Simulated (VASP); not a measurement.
# MgI₂: response to an epitaxial strain

MgI₂, P-3m1 (no. 164), 3 atoms in the cell. SCAN, relaxations at fixed in-plane lattice; PAW potentials I, Mg (PBE set).

## Input

INCAR.step1:
```
SYSTEM = MgI2
  PREC = Accurate
  ENCUT = 350
  EDIFF = 1E-8
  ISMEAR = 0
  SIGMA = 0.05
  LREAL = .False.
  LASPH = .True.
  NELM = 100
  ALGO = Normal
  LWAVE = .False.
  LCHARG = .False.
  METAGGA = SCAN
  LMIXTAU = .True.
  IBRION = 2
  NSW = 60
  ISIF = 3
  EDIFFG = -0.002
  POTIM = 0.5
  KPAR = 4
```

INCAR.step2, as INCAR.step1 but for:
```
- EDIFFG = -0.002
+ EDIFFG = -5E-4
+ LATTICE_CONSTRAINTS = .FALSE. .FALSE. .TRUE.
```

KPOINTS:
```
Automatic mesh
0
Gamma
  8 8 5
  0 0 0
```

POSCAR.step1:
```
MgI2
1.0
    4.1400000000      0.0000000000      0.0000000000
   -2.0700000000      3.5853451700      0.0000000000
    0.0000000000      0.0000000000      6.8800000000
I Mg
2 1
Direct
    0.6666666700      0.3333333300      0.7500000000
    0.3333333300      0.6666666700      0.2500000000
    0.0000000000      0.0000000000      0.0000000000
```

POSCAR.step2:
```
MgI2
1.0
    4.1732046408      0.0000000000      0.0000000000
   -2.0866023204      3.6141012325      0.0000000000
    0.0000000000      0.0000000000      7.0692586549
I Mg
2 1
Direct
    0.6666666700      0.3333333300      0.7647848081
    0.3333333300      0.6666666700      0.2352151919
    0.0000000000      0.0000000000      0.0000000000
```

POSCAR.step4:
```
MgI2
1.0
    4.1523386176      0.0000000000      0.0000000000
   -2.0761693088      3.5960307263      0.0000000000
    0.0000000000      0.0000000000      7.0692586549
I Mg
2 1
Direct
    0.6666666700      0.3333333300      0.7647848081
    0.3333333300      0.6666666700      0.2352151919
    0.0000000000      0.0000000000      0.0000000000
```

POSCAR.step6:
```
MgI2
1.0
    4.1627716292      0.0000000000      0.0000000000
   -2.0813858146      3.6050659794      0.0000000000
    0.0000000000      0.0000000000      7.0692586549
I Mg
2 1
Direct
    0.6666666700      0.3333333300      0.7647848081
    0.3333333300      0.6666666700      0.2352151919
    0.0000000000      0.0000000000      0.0000000000
```

POSCAR.step8:
```
MgI2
1.0
    4.1836376524      0.0000000000      0.0000000000
   -2.0918188262      3.6231364855      0.0000000000
    0.0000000000      0.0000000000      7.0692586549
I Mg
2 1
Direct
    0.6666666700      0.3333333300      0.7647848081
    0.3333333300      0.6666666700      0.2352151919
    0.0000000000      0.0000000000      0.0000000000
```

POSCAR.step10:
```
MgI2
1.0
    4.1940706640      0.0000000000      0.0000000000
   -2.0970353320      3.6321717386      0.0000000000
    0.0000000000      0.0000000000      7.0692586549
I Mg
2 1
Direct
    0.6666666700      0.3333333300      0.7647848081
    0.3333333300      0.6666666700      0.2352151919
    0.0000000000      0.0000000000      0.0000000000
```

Commands (each step's output is kept before the next begins):
```
cat potpaw_PBE.64/I/POTCAR potpaw_PBE.64/Mg/POTCAR > POTCAR
cp INCAR.step1 INCAR
cp POSCAR.step1 POSCAR
mpirun -np 4 vasp_std > vasp.out
# POSCAR: the relaxed cell with a and b scaled by 1
cp INCAR.step2 INCAR
cp POSCAR.step2 POSCAR
mpirun -np 4 vasp_std > vasp.out
cp CONTCAR POSCAR
mpirun -np 4 vasp_std > vasp.out
# POSCAR: the relaxed cell with a and b scaled by 0.995
cp POSCAR.step4 POSCAR
mpirun -np 4 vasp_std > vasp.out
cp CONTCAR POSCAR
mpirun -np 4 vasp_std > vasp.out
# POSCAR: the relaxed cell with a and b scaled by 0.9975
cp POSCAR.step6 POSCAR
mpirun -np 4 vasp_std > vasp.out
cp CONTCAR POSCAR
mpirun -np 4 vasp_std > vasp.out
# POSCAR: the relaxed cell with a and b scaled by 1.0025
cp POSCAR.step8 POSCAR
mpirun -np 4 vasp_std > vasp.out
cp CONTCAR POSCAR
mpirun -np 4 vasp_std > vasp.out
# POSCAR: the relaxed cell with a and b scaled by 1.005
cp POSCAR.step10 POSCAR
mpirun -np 4 vasp_std > vasp.out
cp CONTCAR POSCAR
mpirun -np 4 vasp_std > vasp.out
```

## Result

- d ln c / d ln a, c relaxed at each in-plane lattice: -0.55
- Biaxial modulus (GPa): 59

Cells held at set in-plane strains, c relaxed:

| In-plane strain (%) | c (Å) | In-plane stress (GPa, compression positive) | Energy (meV/atom) | Gap on the mesh (eV) |
|---|---|---|---|---|
| -0.5 | 7.0933 | 0.31 | 0.4 | 4.18 |
| -0.2 | 7.0849 | 0.16 | 0.1 | 4.19 |
| 0.0 | 7.0751 | 0.01 | 0.0 | 4.20 |
| 0.2 | 7.0635 | -0.14 | 0.1 | 4.17 |
| 0.5 | 7.0555 | -0.28 | 0.3 | 4.15 |

VASP 6.6.1 took 1539 s on 4 cores (Intel Xeon 6975P-C (Granite Rapids)), a shared host.
